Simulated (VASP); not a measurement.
## LaB2Rh3: cell size against the level of theory

Aim: relax LaB2Rh3 at several levels and hold each cell against experiment. The levels: PBEsol, LDA, PBE, r2SCAN and PBEsol + D3(BJ). The start is a cell from a database of measured crystal structures.

Main program and level: VASP 6.6.1; PBEsol; plane waves and PAW (La, B, Rh_pv), in the first sound run; inputs show where later runs differ.

### Step 1. The starting structure

Before any relaxation, the start is as follows. Symmetry: P6/mmm, No. 191, hexagonal system. The conventional cell has a = 5.483 Å, b = 5.483 Å, c = 3.141 Å, α = 90.00°, β = 90.00°, γ = 120.00°. Nearest to La lie 2 La at 3.14 Å and 12 Rh at 3.16 Å and 6 B at 3.17 Å. Nearest to B lie 6 Rh at 2.23 Å and 5 B at 3.14 to 3.17 Å and 3 La at 3.17 Å. Nearest to Rh lie 4 B at 2.23 Å and 6 Rh at 2.74 to 3.14 Å and 4 La at 3.16 Å. Farther neighbours are not listed.

Structure file:

```xyz
6
Lattice="5.4830 0.0000 0.0000 -2.7415 4.7484 0.0000 0.0000 0.0000 3.1410" Properties=species:S:1:pos:R:3 pbc="T T T"
La    0.0000    0.0000    0.0000
B     0.0000    3.1656    0.0000
B     2.7415    1.5828    0.0000
Rh    2.7415    0.0000    1.5705
Rh    1.3707    2.3742    1.5705
Rh   -1.3707    2.3742    1.5705
```

### Step 2. Relaxation with PBEsol

The start need not lie at this functional's minimum. ISIF = 3 frees volume, shape and positions, and EDIFFG sets the threshold on forces and stress at which the search stops. PBEsol restores the gradient expansion of exchange and is tuned for the cells of solids.

INCAR reads:

```
SYSTEM = LaB2Rh3
PREC = Accurate
ENCUT = 520
EDIFF = 1E-06
NELM = 100
ISMEAR = -1
SIGMA = 0.05
LREAL = .FALSE.
ALGO = Normal
GGA = PS
NBANDS = 38
LASPH = .TRUE.
LORBIT = 11
LWAVE = .FALSE.
LCHARG = .FALSE.
KPAR = 2
IBRION = 2
NSW = 60
ISIF = 3
EDIFFG = -0.01
```

POSCAR reads:

```
LaB2Rh3
1.0
    5.4830000000      0.0000000000      0.0000000000
   -2.7415000000      4.7484172890      0.0000000000
    0.0000000000      0.0000000000      3.1410000000
La B Rh
1 2 3
Direct
    0.0000000000      0.0000000000      0.0000000000
    0.3333333333      0.6666666667      0.0000000000
    0.6666666667      0.3333333333      0.0000000000
    0.5000000000      0.0000000000      0.5000000000
    0.5000000000      0.5000000000      0.5000000000
    0.0000000000      0.5000000000      0.5000000000
```

KPOINTS reads:

```
Automatic mesh
0
Gamma
4 4 6
0 0 0
```

PAW data sets: La, B and Rh_pv (PBE family, release 64).

The run is started by

```sh
> mpirun -np 2 vasp_std
```

Log:

```text
[banner, memory and clock lines left out]
running    2 mpi-ranks, on    1 nodes
 distrk:  each k-point on    1 cores,    2 groups
 distr:  one band on    1 cores,    1 groups

 POSCAR found type information on POSCAR LaB Rh
 POSCAR found :  3 types and       6 ions
|                                                                             |
|               ----> ADVICE to this user running VASP <----                  |
|                                                                             |
|     You enforced a specific xc type in the INCAR file but a different       |
|     [... a line on the potential file left out ...]
|     I HOPE YOU KNOW WHAT YOU ARE DOING!                                     |
|                                                                             |

 LDA part: xc-table for (Slater+PW92), standard interpolation
 POSCAR, INCAR and KPOINTS ok, starting setup
 FFT: planning ... GRIDC
 FFT: planning ... GRID_SOFT
 FFT: planning ... GRID
 WAVECAR not read
 entering main loop
       N       E                     dE             d eps       ncg     rms          rms(c)
DAV:   1     0.657619804897E+03    0.65762E+03   -0.32654E+04  1624   0.247E+03
DAV:   2     0.372917054078E+02   -0.62033E+03   -0.58941E+03  1254   0.539E+02
DAV:   3    -0.444706321394E+02   -0.81762E+02   -0.75097E+02  1664   0.161E+02
DAV:   4    -0.525897046410E+02   -0.81191E+01   -0.77372E+01  2256   0.509E+01
DAV:   5    -0.529729333245E+02   -0.38323E+00   -0.37358E+00  1842   0.835E+00    0.270E+01
DAV:   6    -0.513595677838E+02    0.16134E+01   -0.87613E+01  1800   0.584E+01    0.129E+01
DAV:   7    -0.481687339051E+02    0.31908E+01   -0.20535E+01  1890   0.334E+01    0.492E+00
DAV:   8    -0.481219688375E+02    0.46765E-01   -0.22865E+00  2000   0.798E+00    0.297E+00
DAV:   9    -0.480698692772E+02    0.52100E-01   -0.27307E-01  1832   0.351E+00    0.697E-01
DAV:  10    -0.480685937789E+02    0.12755E-02   -0.10682E-02  1902   0.643E-01    0.139E-01
DAV:  11    -0.480685982508E+02   -0.44719E-05   -0.16284E-03  1912   0.294E-01    0.438E-02
DAV:  12    -0.480686083160E+02   -0.10065E-04   -0.19393E-04  1852   0.771E-02    0.251E-02
DAV:  13    -0.480686032596E+02    0.50564E-05   -0.48309E-05  1946   0.491E-02    0.704E-03
DAV:  14    -0.480686028468E+02    0.41282E-06   -0.29901E-06  1224   0.998E-03
   1 F= -.48068603E+02 E0= -.48053586E+02  d E =-.480686E+02
 curvature:   0.00 expect dE= 0.000E+00 dE for cont linesearch  0.000E+00
 trial: gam= 0.00000 g(F)=  0.121E-49 g(S)=  0.129E+00 ort = 0.000E+00 (trialstep = 0.100E+01)
 search vector abs. value=  0.129E+00
 bond charge predicted
       N       E                     dE             d eps       ncg     rms          rms(c)
DAV:   1    -0.520927805936E+02   -0.40242E+01   -0.64323E+01  1390   0.666E+01    0.187E+01
DAV:   2    -0.496824195153E+02    0.24104E+01   -0.36914E+01  1754   0.453E+01    0.864E+00
DAV:   3    -0.481030871769E+02    0.15793E+01   -0.68092E+00  1752   0.189E+01    0.222E+00
DAV:   4    -0.480413515733E+02    0.61736E-01   -0.89896E-01  2044   0.537E+00    0.133E+00
DAV:   5    -0.480371991958E+02    0.41524E-02   -0.11042E-01  1842   0.231E+00    0.998E-01
DAV:   6    -0.480320357662E+02    0.51634E-02   -0.37885E-02  2052   0.132E+00    0.171E-01
DAV:   7    -0.480324001489E+02   -0.36438E-03   -0.33045E-03  1866   0.316E-01    0.108E-01
DAV:   8    -0.480326915140E+02   -0.29137E-03   -0.10717E-03  1966   0.196E-01    0.450E-02
DAV:   9    -0.480327127500E+02   -0.21236E-04   -0.34784E-04  1842   0.120E-01    0.255E-02
DAV:  10    -0.480327170686E+02   -0.43186E-05   -0.26665E-05  1526   0.217E-02    0.253E-02
DAV:  11    -0.480327096044E+02    0.74642E-05   -0.13850E-05  1754   0.347E-02    0.277E-02
DAV:  12    -0.480329612644E+02   -0.25166E-03   -0.10247E-03  1576   0.252E-01    0.123E-01
DAV:  13    -0.480327587706E+02    0.20249E-03   -0.40437E-04  1820   0.186E-01    0.320E-02
DAV:  14    -0.480327596232E+02   -0.85260E-06   -0.18532E-05  1342   0.181E-02    0.293E-02
DAV:  15    -0.480327500581E+02    0.95651E-05   -0.87225E-06  1860   0.242E-02    0.172E-02
DAV:  16    -0.480327450672E+02    0.49909E-05   -0.18461E-05  1874   0.316E-02    0.547E-03
DAV:  17    -0.480327461666E+02   -0.10994E-05   -0.16780E-06  1308   0.103E-02    0.566E-03
DAV:  18    -0.480327455524E+02    0.61412E-06   -0.35660E-07   932   0.739E-03
   2 F= -.48032746E+02 E0= -.48018515E+02  d E =0.358573E-01
[...]
3 F= -.48094929E+02 E0= -.48080519E+02  d E =-.263260E-01
[...]
4 F= -.48094928E+02 E0= -.48080526E+02  d E =-.263249E-01
[...]
5 F= -.48097295E+02 E0= -.48083579E+02  d E =-.236700E-02
[...]
6 F= -.48097642E+02 E0= -.48084171E+02  d E =-.271398E-02
[...]
7 F= -.48097642E+02 E0= -.48084197E+02  d E =-.271436E-02
 curvature:  -0.74 expect dE=-0.500E-04 dE for cont linesearch -0.983E-06
 ZBRENT: bracketing found
 ZBRENT: interpolating
 opt :   1.3659  next Energy=   -48.097643 (dE=-0.272E-02)
 bond charge predicted
       N       E                     dE             d eps       ncg     rms          rms(c)
DAV:   1    -0.480976599409E+02   -0.17797E-04   -0.60386E-04  1402   0.208E-01    0.230E-02
DAV:   2    -0.480976476309E+02    0.12310E-04   -0.53442E-05  1894   0.747E-02    0.138E-02
DAV:   3    -0.480976445048E+02    0.31261E-05   -0.11798E-05  1618   0.252E-02    0.712E-03
DAV:   4    -0.480976431053E+02    0.13995E-05   -0.40651E-06  1168   0.144E-02    0.118E-03
DAV:   5    -0.480976431836E+02   -0.78282E-07   -0.34137E-07   644   0.681E-03
   8 F= -.48097643E+02 E0= -.48084186E+02  d E =-.271541E-02
 curvature:  -0.51 expect dE=-0.363E-04 dE for cont linesearch -0.403E-07
 trial: gam=-0.00880 g(F)=  0.219E-48 g(S)=  0.708E-04 ort =-0.179E-04 (trialstep = 0.978E+00)
 search vector abs. value=  0.714E-04
 reached required accuracy - stopping structural energy minimisation
```

It took 2.7 min on 2 MPI ranks of AMD EPYC 7R32 (Zen 2), shared host; peak memory 0.42 GiB; 5.3 min of CPU time.

The logs omit lines about the potential files and the build; timing stands in the text.

From OUTCAR (step 2):

```text
ion  position               nearest neighbor table
   1  0.000  0.000  0.000-   4 3.16   4 3.16   4 3.16   4 3.16   5 3.16   6 3.16   6 3.16   6 3.16
                             6 3.16   5 3.16   5 3.16   5 3.16
   2  0.333  0.667  0.000-   6 2.23   6 2.23   4 2.23   4 2.23   5 2.23   5 2.23
   3  0.667  0.333  0.000-   6 2.23   6 2.23   4 2.23   4 2.23   5 2.23   5 2.23
   4  0.500  0.000  0.500-   2 2.23   3 2.23   2 2.23   3 2.23   5 2.74   6 2.74   5 2.74   6 2.74
                             1 3.16   1 3.16   1 3.16   1 3.16
   5  0.500  0.500  0.500-   2 2.23   3 2.23   2 2.23   3 2.23   6 2.74   6 2.74   4 2.74   4 2.74
                             1 3.16   1 3.16   1 3.16   1 3.16
   6  0.000  0.500  0.500-   2 2.23   3 2.23   2 2.23   3 2.23   5 2.74   5 2.74   4 2.74   4 2.74
                             1 3.16   1 3.16   1 3.16   1 3.16

  LATTYP: Found a hexagonal cell.
 ALAT       =     5.4830000000
 C/A-ratio  =     0.5728615721

 Subroutine GETGRP returns: Found 24 space group operations
 (whereof 24 operations were pure point group operations)

The static configuration has the point symmetry D_6h.

 Found     16 irreducible k-points:

   k-points           NKPTS =     16   k-points in BZ     NKDIM =     16   number of bands    NBANDS=     38

   dimension x,y,z NGX =    42 NGY =   42 NGZ =   24
   dimension x,y,z NGXF=    84 NGYF=   84 NGZF=   48

   ENCUT  =  520.0 eV  38.22 Ry    6.18 a.u.  10.19 10.19  5.84*2*pi/ulx,y,z

   NELECT =      62.0000    total number of electrons

 k-points in reciprocal lattice and weights: Automatic mesh
   0.00000000  0.00000000  0.00000000       0.010
   0.25000000 -0.00000000  0.00000000       0.062
   0.50000000 -0.00000000  0.00000000       0.031
   0.25000000  0.25000000  0.00000000       0.062
   0.00000000  0.00000000  0.16666667       0.021
   0.25000000 -0.00000000  0.16666667       0.125
   0.50000000 -0.00000000  0.16666667       0.062
   0.25000000  0.25000000  0.16666667       0.125
   0.00000000  0.00000000  0.33333333       0.021
[...]
0.50000000 -0.00000000  0.50000000       0.031
   0.25000000  0.25000000  0.50000000       0.062

 average (electrostatic) potential at core
       1 -92.0219       2 -21.9800       3 -21.9800       4 -71.2670       5 -71.2670
       6 -71.2670

 E-fermi :  10.9356

 k-point     1 :       0.0000    0.0000    0.0000
  band No.  band energies     occupation
    ...
     25       9.3457      2.00000
     26       9.3457      2.00000
     27       9.9068      2.00000
     28       9.9068      2.00000
     29      10.1465      2.00000
     30      11.1662      0.01966
     31      11.1662      0.01966
     32      11.6789      0.00000
     33      11.8420      0.00000
     34      12.1379      0.00000
    ...

 k-point     2 :       0.2500   -0.0000    0.0000
  band No.  band energies     occupation
    ...
     27       9.4739      2.00000
     28       9.7100      2.00000
     29       9.7671      2.00000
     30      10.0254      2.00000
     31      10.2942      1.99999
     32      11.4789      0.00004
     33      12.4910      0.00000
     34      13.1010      0.00000
     35      13.1131      0.00000
     36      13.4653      0.00000
    ...

 k-point     3 :       0.5000   -0.0000    0.0000
  band No.  band energies     occupation
    ...
     27       9.0307      2.00000
     28       9.0716      2.00000
     29       9.1112      2.00000
     30       9.7144      2.00000
     31       9.9990      2.00000
     32      11.2225      0.00643
     33      12.5292      0.00000
     34      13.0996      0.00000
     35      13.3583      0.00000
     36      13.5857      0.00000
    ...

  Total        0.0585652      0.0585652      0.0440736      0.0000000     -0.0000000      0.0000000
  in kB        1.1714606      1.1714606      0.8815907      0.0000000     -0.0000000      0.0000000
  external PRESSURE =       1.0748373 kB  Pullay stress =       0.0000000 kB

  energy-cutoff  :      520.00
  volume of cell :       80.10
      direct lattice vectors                 reciprocal lattice vectors
     5.420255161 -0.000000000 -0.000000000     0.184493160  0.106517175 -0.000000000
    -2.710127581  4.694078665  0.000000000     0.000000000  0.213034351 -0.000000000
     0.000000000  0.000000000  3.148127892     0.000000000 -0.000000000  0.317649103

 POSITION                                       TOTAL-FORCE (eV/Angst)
 -----------------------------------------------------------------------------------
      0.00000     -0.00000      0.00000        -0.000000      0.000000      0.000000
     -0.00000      3.12939      0.00000         0.000000     -0.000000     -0.000000
      2.71013      1.56469      0.00000        -0.000000      0.000000      0.000000
      2.71013      0.00000      1.57406        -0.000000     -0.000000      0.000000
      1.35506      2.34704      1.57406        -0.000000      0.000000      0.000000
     -1.35506      2.34704      1.57406        -0.000000      0.000000      0.000000
 -----------------------------------------------------------------------------------
    total drift:                                0.000000     -0.000000     -0.000000

  FREE ENERGIE OF THE ION-ELECTRON SYSTEM (eV)
  ---------------------------------------------------
  free  energy   TOTEN  =       -48.0976431836 eV

  energy  without entropy=      -48.0707280579  energy(sigma->0) =      -48.08418562

 reached required accuracy - stopping structural energy minimisation

 total charge
# of ion       s       p       d       f       tot
--------------------------------------------------
    1        2.066   5.610   0.833   0.222   8.731
    2        0.698   1.019   0.000   0.000   1.717
    3        0.698   1.019   0.000   0.000   1.717
    4        0.416   6.340   7.242   0.000  13.998
    5        0.416   6.340   7.242   0.000  13.998
    6        0.416   6.340   7.242   0.000  13.998
--------------------------------------------------
tot          4.709  26.669  22.559   0.222  54.158

[... 3 further parts left out ...]
```

CONTCAR:

```
LaB2Rh3
   1.00000000000000
     5.4202551612333139   -0.0000000000000000   -0.0000000000000000
    -2.7101275806166569    4.6940786646699824    0.0000000000000000
     0.0000000000000000    0.0000000000000000    3.1481278924487159
  La              B               Rh
     1     2     3
Direct
     0.0000000000000000    0.0000000000000000    0.0000000000000000
     0.3333333332999970    0.6666666667000030    0.0000000000000000
     0.6666666667000030    0.3333333332999970    0.0000000000000000
     0.5000000000000000    0.0000000000000000    0.5000000000000000
     0.5000000000000000    0.5000000000000000    0.5000000000000000
     0.0000000000000000    0.5000000000000000    0.5000000000000000
```

The k-mesh is coarse for a metal. The PAW data sets were made with PBE, which is usual practice but a small mismatch for other functionals. The run keeps the 24 symmetry operations of its start, so it cannot find a distortion of lower symmetry.

Relaxation path:

```
step  energy less that of the first step (eV)  largest force (eV/Å)  pressure (GPa)  volume (Å³)
   1                                   0.0000                0.0000           -4.37        81.78
   2                                   0.0359                0.0000            7.99        77.45
   3                                  -0.0263                0.0000            0.15        80.03
   4                                  -0.0263                0.0000            0.26        80.00
   5                                  -0.0287                0.0000            0.15        80.06
   6                                  -0.0290                0.0000            0.14        80.10
   7                                  -0.0290                0.0000            0.10        80.10
   8                                  -0.0290                0.0000            0.11        80.10
```

```
conventional cell, symmetrised  before  after  change
                         a (Å)   5.483  5.420  -1.1 %
                         b (Å)   5.483  5.420  -1.1 %
                         c (Å)   3.141  3.148  +0.2 %
              volume (Å³/atom)   13.63  13.35  -2.1 %
```

The relaxed structure:

```xyz
6
Lattice="5.4203 0.0000 0.0000 -2.7101 4.6941 0.0000 0.0000 0.0000 3.1481" Properties=species:S:1:pos:R:3 pbc="T T T"
La    0.0000    0.0000    0.0000
B     0.0000    3.1294    0.0000
B     2.7101    1.5647    0.0000
Rh    2.7101    0.0000    1.5741
Rh    1.3551    2.3470    1.5741
Rh   -1.3551    2.3470    1.5741
```

This step gave:

```
electrons                       : 62
bands                           : 38
irreducible k-points            : 16
symmetry operations             : 24
free energy (TOTEN)             : -48.10 eV
energy at zero smearing         : -48.08 eV
Fermi energy                    : 10.94 eV
pressure                        : 0.1075 GPa
metallic                        : yes
SCF cycles over all ionic steps : 71
```

It ends with forces that vanish by symmetry and a pressure of 0.11 GPa. The volume lies -2.1 % from that of the database's start, which holds the thermal and zero-point expansion of its experiment. The conventional cell has a = 5.420 and c = 3.148 Å.

[end of part 1 of 3]

[Lines on the potential files, build, host, timing and source positions are cut from VASP's logs without a mark.]

[Logs are printed without paths, hosts, clocks, repeated set-up lines and the standing remarks that a program may print on its own settings, such as how far it seeks lower states.]

[Hosts, paths, dates, database ids (printed as entryN), source tags and the programs' standing remarks are cut or masked in the printed files.]

[A measured line is paired with the nearest computed mode of its activity, which favours agreement.]

[In band tables of VASP the shares of atoms and orbitals are scaled to a sum of 1 inside the atoms' spheres.]
